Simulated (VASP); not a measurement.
# LuP (Fm-3m) in VASP: a series of runs

The runs below take LuP through single point, relaxation of cell and atoms, with PBEsol.

Everything below comes from runs of VASP 6.6.1. Logs are shortened: lines on timing, memory, paths and dates and some standing lists are left out, and cuts for length are marked.

## Step 1: The cell of the first run

It takes space group Fm-3m (No. 225, cubic). The conventional cell has a = 5.447 Å, b = 5.447 Å, c = 5.447 Å, α = 90.00°, β = 90.00°, γ = 90.00°. Within 3.6 Å of Lu (site symmetry m-3m) lie 6 P at 2.72 Å. Within 3.6 Å of P (site symmetry m-3m) lie 6 Lu at 2.72 Å.

## Step 2: Single point, PBEsol

Contents of INCAR:

```
SYSTEM = LuP
PREC     = Accurate       ! precision mode
ENCUT    = 520            ! plane-wave cutoff, eV
EDIFF    = 1E-7           ! SCF threshold, eV
ISMEAR   = -1             ! smearing method
SIGMA    = 0.1            ! smearing width, eV
LREAL    = .False.        ! projectors in reciprocal space
LASPH    = .True.         ! aspherical terms in the spheres
NELM     = 100            ! most SCF steps
ALGO     = Normal         ! electronic algorithm
ISIF     = 2              ! what is computed and relaxed
LWAVE    = .False.        ! write WAVECAR
LCHARG   = .False.        ! write CHGCAR
GGA      = PS             ! functional
NBANDS   = 22             ! bands
```

Contents of KPOINTS:

```
regular mesh
0
Gamma
  6 6 6
  0 0 0
```

Contents of POSCAR:

```
LuP
1.0
    0.0000000000      2.7234496881      2.7234496881
    2.7234496881      0.0000000000      2.7234496881
    2.7234496881      2.7234496881      0.0000000000
Lu P
1 1
Direct
    0.0000000000      0.0000000000      0.0000000000
    0.5000000000      0.5000000000      0.5000000000
```

Potentials or basis: VASP PAW PBE potentials, release 64 (Lu, P).

Command:

```sh
> cat potpaw_PBE.64/Lu/POTCAR potpaw_PBE.64/P/POTCAR > POTCAR
> mpirun -np 1 vasp_std > vasp.out
```

OUTCAR:

```text
SYSTEM = LuP
   PREC = Accurate
   ENCUT = 520
   EDIFF = 1E-7
   ISMEAR = -1
   LREAL = .False.
   LASPH = .True.
   NELM = 100
   ISIF = 2
   GGA = PS

 ion  position               nearest neighbor table
   1  0.000  0.000  0.000-   2 2.72   2 2.72   2 2.72   2 2.72   2 2.72   2 2.72
   2  0.500  0.500  0.500-   1 2.72   1 2.72   1 2.72   1 2.72   1 2.72   1 2.72

  LATTYP: Found a face centered cubic cell.
 ALAT       =     5.4468993762

  Lattice vectors:

 A1 = (   0.0000000000,   2.7234496881,   2.7234496881)
 A2 = (   2.7234496881,   0.0000000000,   2.7234496881)
 A3 = (   2.7234496881,   2.7234496881,   0.0000000000)

Analysis of symmetry for initial positions (statically):
=====================================================================
 Subroutine PRICEL returns:
 Original cell was already a primitive cell.

 Routine SETGRP: Setting up the symmetry group for a
 face centered cubic supercell.

 Subroutine GETGRP returns: Found 48 space group operations
 (whereof 48 operations were pure point group operations)
 out of a pool of 48 trial point group operations.

The static configuration has the point symmetry O_h .

Analysis of symmetry for dynamics (positions and initial velocities):
=====================================================================
 Subroutine PRICEL returns:
 Original cell was already a primitive cell.

 Routine SETGRP: Setting up the symmetry group for a
 face centered cubic supercell.

 Subroutine GETGRP returns: Found 48 space group operations
 (whereof 48 operations were pure point group operations)
 out of a pool of 48 trial point group operations.

The dynamic configuration has the point symmetry O_h .

 Subroutine INISYM returns: Found 48 space group operations
 (whereof 48 operations are pure point group operations),
 and found     1 'primitive' translations

----------------------------------------------------------------------------------------

                                     Primitive cell

  volume of cell :      40.4006

  direct lattice vectors                    reciprocal lattice vectors
     0.000000000  2.723449688  2.723449688    -0.183590687  0.183590687  0.183590687
     2.723449688  0.000000000  2.723449688     0.183590687 -0.183590687  0.183590687
     2.723449688  2.723449688  0.000000000     0.183590687  0.183590687 -0.183590687

  length of vectors
     3.851539485  3.851539485  3.851539485     0.317988398  0.317988398  0.317988398

  position of ions in fractional coordinates (direct lattice)
     0.000000000  0.000000000  0.000000000
     0.500000000  0.500000000  0.500000000

  ion indices of the primitive-cell ions
   primitive index   ion index
                 1           1
                 2           2

----------------------------------------------------------------------------------------

 KPOINTS: regular mesh

Automatic generation of k-mesh.
 Grid dimensions read from file:
 generate k-points for:    6    6    6

 Generating k-lattice:

  Cartesian coordinates                     Fractional coordinates (reciprocal lattice)
    -0.030598448  0.030598448  0.030598448     0.166666667  0.000000000  0.000000000
     0.030598448 -0.030598448  0.030598448     0.000000000  0.166666667  0.000000000
     0.030598448  0.030598448 -0.030598448     0.000000000  0.000000000  0.166666667

  Length of vectors
     0.052998066  0.052998066  0.052998066

  Shift w.r.t. Gamma in fractional coordinates (k-lattice)
     0.000000000  0.000000000  0.000000000

 Subroutine IBZKPT returns following result:
 ===========================================

 Found     16 irreducible k-points:

 Following reciprocal coordinates:
            Coordinates               Weight
  0.000000  0.000000  0.000000      1.000000
  0.166667  0.000000  0.000000      8.000000
  0.333333  0.000000  0.000000      8.000000
  0.500000  0.000000  0.000000      4.000000
  0.166667  0.166667  0.000000      6.000000
  0.333333  0.166667  0.000000     24.000000
[... 8 lines left out ...]
 -0.333333  0.333333  0.166667     24.000000
 -0.333333  0.500000  0.166667     12.000000
   k-points           NKPTS =     16   k-points in BZ     NKDIM =     16   number of bands    NBANDS=     22
   number of dos      NEDOS =    301   number of ions     NIONS =      2
   total plane-waves  NPLWV =  27000
   dimension x,y,z NGX =    30 NGY =   30 NGZ =   30
   dimension x,y,z NGXF=    60 NGYF=   60 NGZF=   60
   ions per type =               1   1
   NGX,Y,Z   is equivalent  to a cutoff of  12.95, 12.95, 12.95 a.u.
   NGXF,Y,Z  is equivalent  to a cutoff of  25.90, 25.90, 25.90 a.u.
 SYSTEM =  LuP
   PREC   = accura    normal or accurate (medium, high low for compatibility)
   ISTART =      0    job   : 0-new  1-cont  2-samecut
   ICHARG =      2    charge: 1-file 2-atom 10-const
   ISPIN  =      1    spin polarized calculation?
   LNONCOLLINEAR =      F non collinear calculations
   LSORBIT =      F    spin-orbit coupling
   LASPH  =      T    aspherical Exc in radial PAW
   ENCUT  =  520.0 eV  38.22 Ry    6.18 a.u.   7.16  7.16  7.16*2*pi/ulx,y,z
   NELM   =    100;   NELMIN=  2; NELMDL= -5     # of ELM steps
   EDIFF  = 0.1E-06   stopping-criterion for ELM
   LREAL  =      F    real-space projection
   EDIFFG = 0.1E-05   stopping-criterion for IOM
   NSW    =      0    number of steps for IOM
   IBRION =     -1    ionic relax: 0-MD 1-quasi-New 2-CG
   NFREE  =      0    steps in history (QN), initial steepest desc. (CG)
   ISIF   =      2    stress and relaxation
   ISYM   =      2    0-nonsym 1-usesym 2-fastsym
   POTIM  = 0.5000    time-step for ionic-motion
   TEBEG  =    0.0;   TEEND  =   0.0 temperature during run
   PSTRESS=    0.0 pullay stress
   NELECT =      30.0000    total number of electrons
   NUPDOWN=      -1.0000    fix difference up-down
   EMIN   =  10.00;   EMAX   =-10.00  energy-range for DOS
   EFERMI =   0.00;   METHOD = LEGACY
   ISMEAR =    -1;   SIGMA  =   0.10  broadening in eV -4-tet -1-fermi 0-gaus
   EFERMI_NEDOS =   21; number of points for ismear=-14 and -15
   IALGO  =     38    algorithm
   IMIX   =      4    mixing-type and parameters
     AMIX     =   0.40;   BMIX     =  1.00
     AMIX_MAG =   1.60;   BMIX_MAG =  1.00
  volume/ion in A,a.u.               =      20.20       136.32
  Fermi-wavevector in a.u.,A,eV,Ry     =   1.482470  2.801462 29.901756  2.197717
  Thomas-Fermi vector in A             =   2.596252
   LORBIT       =      0    0 simple, 1 ext, 2 COOP (PROOUT), +10 PAW based schemes
   GGA     = PS    functional components
   LHFCALC =     F    Hartree Fock is set to
   AEXX    =    0.0000 exact exchange contribution
   IVDW    =     0    specifies the selected vdW correction
   LEPSILON=     F    determine dielectric tensor
   LRPA    =     F    only Hartree local field effects (RPA)
 non-spin polarized calculation
  energy-cutoff  :      520.00
  volume of cell :       40.40
 maximum number of plane-waves:      1113
 NGX is ok and might be reduce to    30
   NGX = 15   NGY = 15   NGZ = 15

 number of electron      30.0000007 magnetization

 Free energy of the ion-electron system (eV)
  ---------------------------------------------------
  ext. energy  EPLUGINS =         0.00000000
  ---------------------------------------------------
  free energy    TOTEN  =       -13.90878447 eV

  energy without entropy =      -13.89627551  energy(sigma->0) =      -13.90252999

 E-fermi :   4.0797     XC(G=0): -11.3028

 val. band max:        4.0083531816   @ k =   0.1667   0.1667   0.0000
 cond. band min:       4.9838316443   @ k =   0.0000   0.0000   0.0000
 fundamental gap:      0.9754784627
 Fermi energy:         4.0797402241

 k-point     1 :       0.0000    0.0000    0.0000
  band No.  band energies     occupation
      1     -51.2265      2.00000
      2     -21.8559      2.00000
      3     -21.8559      2.00000
      4     -21.8559      2.00000
      5      -6.9586      2.00000
      6      -0.1086      2.00000
[... 14 lines left out ...]
     21       8.9725      0.00000
     22      13.0884      0.00000

 k-point     2 :       0.1667    0.0000    0.0000
  band No.  band energies     occupation
      1     -51.2247      2.00000
      2     -21.9129      2.00000
      3     -21.8619      2.00000
      4     -21.8619      2.00000
      5      -6.5474      2.00000
      6      -0.1294      2.00000
[... 14 lines left out ...]
     21      10.5863      0.00000
     22      14.2839      0.00000

 k-point     3 :       0.3333    0.0000    0.0000
  band No.  band energies     occupation
      1     -51.2213      2.00000
      2     -22.0240      2.00000
      3     -21.8739      2.00000
      4     -21.8739      2.00000
      5      -5.5190      2.00000
      6      -0.2639      2.00000
[... 14 lines left out ...]
     21      11.2681      0.00000
     22      14.5739      0.00000

 k-point     4 :       0.5000    0.0000    0.0000
  band No.  band energies     occupation
      1     -51.2195      2.00000
      2     -22.0782      2.00000
      3     -21.8798      2.00000
      4     -21.8798      2.00000
      5      -4.7713      2.00000
      6      -0.9125      2.00000
[... 14 lines left out ...]
     21      11.7706      0.00000
     22      14.1481      0.00000

 k-point     5 :       0.1667    0.1667    0.0000
  band No.  band energies     occupation
      1     -51.2242      2.00000
      2     -21.9088      2.00000
      3     -21.8747      2.00000
      4     -21.8747      2.00000
      5      -6.4482      2.00000
      6      -0.1142      2.00000
[... 14 lines left out ...]
     21      11.8406      0.00000
     22      14.7234      0.00000

 k-point     6 :       0.3333    0.1667    0.0000
  band No.  band energies     occupation
      1     -51.2213      2.00000
      2     -21.9889      2.00000
      3     -21.8901      2.00000
      4     -21.8892      2.00000
      5      -5.7365      2.00000
      6      -0.1515      2.00000
[... 14 lines left out ...]
     21      12.2438      0.00000
     22      14.7318      0.00000

 k-point     7 :       0.5000    0.1667    0.0000
  band No.  band energies     occupation
      1     -51.2190      2.00000
      2     -22.0524      2.00000
      3     -21.9105      2.00000
      4     -21.8927      2.00000
      5      -4.9497      2.00000
      6      -0.3885      2.00000
[... 14 lines left out ...]
     21      11.9535      0.00000
     22      13.9244      0.00000

 k-point     8 :      -0.3333    0.1667    0.0000
  band No.  band energies     occupation
      1     -51.2195      2.00000
      2     -22.0363      2.00000
      3     -21.9187      2.00000
      4     -21.8800      2.00000
      5      -5.0996      2.00000
      6      -0.3200      2.00000
[... 14 lines left out ...]
     21      13.4099      0.00000
     22      14.0951      0.00000

 k-point     9 :      -0.1667    0.1667    0.0000
  band No.  band energies     occupation
      1     -51.2224      2.00000
      2     -21.9657      2.00000
      3     -21.8959      2.00000
      4     -21.8645      2.00000
      5      -5.9667      2.00000
      6      -0.1558      2.00000
[... 14 lines left out ...]
     21      11.7400      0.00000
     22      14.6114      0.00000

 k-point    10 :       0.3333    0.3333    0.0000
  band No.  band energies     occupation
      1     -51.2196      2.00000
      2     -22.0022      2.00000
      3     -21.9122      2.00000
      4     -21.9122      2.00000
      5      -5.6028      2.00000
      6      -0.0782      2.00000
[... 14 lines left out ...]
     21      11.9404      0.00000
     22      15.2869      0.00000

 k-point    11 :       0.5000    0.3333    0.0000
  band No.  band energies     occupation
      1     -51.2178      2.00000
      2     -22.0266      2.00000
      3     -21.9443      2.00000
      4     -21.9183      2.00000
      5      -5.2544      2.00000
      6      -0.0927      2.00000
[... 14 lines left out ...]
     21      11.5198      0.00000
     22      14.4766      0.00000

 k-point    12 :      -0.3333    0.3333    0.0000
  band No.  band energies     occupation
      1     -51.2178      2.00000
      2     -22.0020      2.00000
      3     -21.9896      2.00000
      4     -21.9022      2.00000
      5      -4.9705      2.00000
      6      -0.1242      2.00000
[... 14 lines left out ...]
     21      12.4503      0.00000
     22      14.0291      0.00000

 k-point    13 :       0.5000    0.5000    0.0000
  band No.  band energies     occupation
      1     -51.2173      2.00000
      2     -22.0431      2.00000
      3     -21.9310      2.00000
      4     -21.9310      2.00000
      5      -5.3909      2.00000
      6      -0.0815      2.00000
[... 14 lines left out ...]
     21      11.7353      0.00000
     22      15.7098      0.00000

 k-point    14 :       0.5000    0.3333    0.1667
  band No.  band energies     occupation
      1     -51.2190      2.00000
      2     -22.0143      2.00000
      3     -21.9381      2.00000
      4     -21.8996      2.00000
      5      -5.2401      2.00000
      6      -0.1332      2.00000
[... 14 lines left out ...]
     21      11.8440      0.00000
     22      14.0426      0.00000

 k-point    15 :      -0.3333    0.3333    0.1667
  band No.  band energies     occupation
      1     -51.2178      2.00000
      2     -22.0206      2.00000
      3     -21.9607      2.00000
      4     -21.9125      2.00000
      5      -4.9704      2.00000
      6      -0.1243      2.00000
[... 14 lines left out ...]
     21      12.6838      0.00000
     22      14.9778      0.00000

 k-point    16 :      -0.3333    0.5000    0.1667
  band No.  band energies     occupation
      1     -51.2173      2.00000
      2     -22.0152      2.00000
      3     -21.9592      2.00000
      4     -21.9359      2.00000
      5      -5.1321      2.00000
      6      -0.0895      2.00000
[... 14 lines left out ...]
     21      12.5838      0.00000
     22      14.7708      0.00000

------------------------ aborting loop because EDIFF is reached ----------------------------------------

  FORCE on cell =-STRESS in cart. coord.  units (eV):
  Direction    XX          YY          ZZ          XY          YZ          ZX
  --------------------------------------------------------------------------------------
  -------------------------------------------------------------------------------------
  Total        0.0933313      0.0933313      0.0933313     -0.0000000      0.0000000      0.0000000
  in kB        3.7012624      3.7012624      3.7012624     -0.0000000      0.0000000      0.0000000
  external PRESSURE =       3.7012624 kB  Pullay stress =       0.0000000 kB

 VOLUME and BASIS-vectors are now :
 -----------------------------------------------------------------------------
  energy-cutoff  :      520.00
  volume of cell :       40.40
      direct lattice vectors                 reciprocal lattice vectors
     0.000000000  2.723449688  2.723449688    -0.183590687  0.183590687  0.183590687
     2.723449688  0.000000000  2.723449688     0.183590687 -0.183590687  0.183590687
     2.723449688  2.723449688  0.000000000     0.183590687  0.183590687 -0.183590687

 POSITION                                       TOTAL-FORCE (eV/Angst)
 -----------------------------------------------------------------------------------
      0.00000      0.00000      0.00000        -0.000000      0.000000     -0.000000
      2.72345      2.72345      2.72345         0.000000     -0.000000      0.000000
 -----------------------------------------------------------------------------------
    total drift:                               -0.000000      0.000000      0.000000

  FREE ENERGIE OF THE ION-ELECTRON SYSTEM (eV)
  ---------------------------------------------------
  free  energy   TOTEN  =       -13.9087844675 eV

  energy  without entropy=      -13.8962755139  energy(sigma->0) =      -13.90252999
```

Run time: 47 s. Hardware: 1 thread of Intel Xeon 6975P-C, shared host; peak memory 0.18 GiB.

What came out:

```
Free energy            : -13.9088 eV
Pressure               : 0.4 GPa
Band gap on the k mesh : zero (band 15 reaches 4.98 eV, above the bottom of band 16 at 3.58 eV)
```

Caveat: the PAW data sets were made with another functional, which shifts forces and pressure a little; spin-orbit coupling is left out, which moves the levels of the heavy elements.

## Step 3: Relaxation of cell and atoms, PBEsol

This run uses another cell than the first one, of 21.07 Å³/atom, 1.043 times its volume.

Contents of INCAR:

```
SYSTEM = LuP
  PREC = Accurate
  ENCUT = 600
  EDIFF = 1E-6
  ISMEAR = -1
  SIGMA = 0.1
  LREAL = .False.
  LASPH = .True.
  NELM = 80
  ALGO = Normal
  ISIF = 3
  LWAVE = .False.
  LCHARG = .False.
  GGA = PS
  IBRION = 2
  NSW = 60
  EDIFFG = -0.02
```

KPOINTS is that of step 2.

Contents of POSCAR:

```
LuP
1.0
    0.0000000000      2.7618570000      2.7618570000
    2.7618570000      0.0000000000      2.7618570000
    2.7618570000      2.7618570000      0.0000000000
Lu P
1 1
Direct
    0.0000000000      0.0000000000      0.0000000000
    0.5000000000      0.5000000000      0.5000000000
```

Potentials or basis: VASP PAW PBE potentials, release 64 (Lu, P).

Command:

```sh
> cat potpaw_PBE.64/Lu/POTCAR potpaw_PBE.64/P/POTCAR > POTCAR
> mpirun -np 1 vasp_std > vasp.out
```

Run time: 99 s. Hardware: 1 thread of Intel Xeon 6975P-C, shared host; peak memory 0.2 GiB.

It converged, with:

- Free energy: -13.9100 eV
- Relaxed volume: 20.30 Å³/atom
- Relaxed cell: a = 3.858 Å, b = 3.858 Å, c = 3.858 Å, α = 60.00°, β = 60.00°, γ = 60.00°
- Space group after relaxing (to 0.05 Å): Fm-3m (No. 225)
- Energy gained by relaxing: 8.2 meV/atom
- Ionic steps: 3
- Pressure after relaxing: 0.0 GPa
- Band gap on the k mesh: zero (band 15 reaches 4.94 eV, above the bottom of band 16 at 3.54 eV)

The path:
| step | energy change (eV) | largest force (eV/Å) | pressure (GPa) | volume (Å³) |
| --- | --- | --- | --- | --- |
| 1 | 0.0000 | 0.0000 | -3.34 | 42.13 |
| 2 | -0.0078 | 0.0000 | 2.60 | 39.51 |
| 3 | -0.0163 | 0.0000 | -0.03 | 40.59 |

Final structure:
```
Lu P
1.0
     0.00000    2.72781    2.72781
     2.72781    0.00000    2.72781
     2.72781    2.72781    0.00000
Lu P
1 1
Direct
  0.00000 0.00000 0.00000
  0.50000 0.50000 0.50000
```

Levels at points of the mesh, in eV from the Fermi level:
| k point | band 13 | band 14 | band 15 | band 16 | band 17 | band 18 |
| --- | --- | --- | --- | --- | --- | --- |
| (0.00, 0.00, 0.00) | 0.89 | 0.89 | 0.89 | 1.75 | 1.75 | 1.75 |
| (0.50, 0.00, 0.00) | -4.06 | -1.99 | -1.99 | 4.30 | 5.06 | 5.06 |
| (0.50, 0.50, 0.00) | -2.96 | -0.52 | -0.51 | -0.51 | 3.64 | 4.00 |

Caveat: the PAW data sets were made with another functional, which shifts forces and pressure a little; spin-orbit coupling is left out, which moves the levels of the heavy elements.
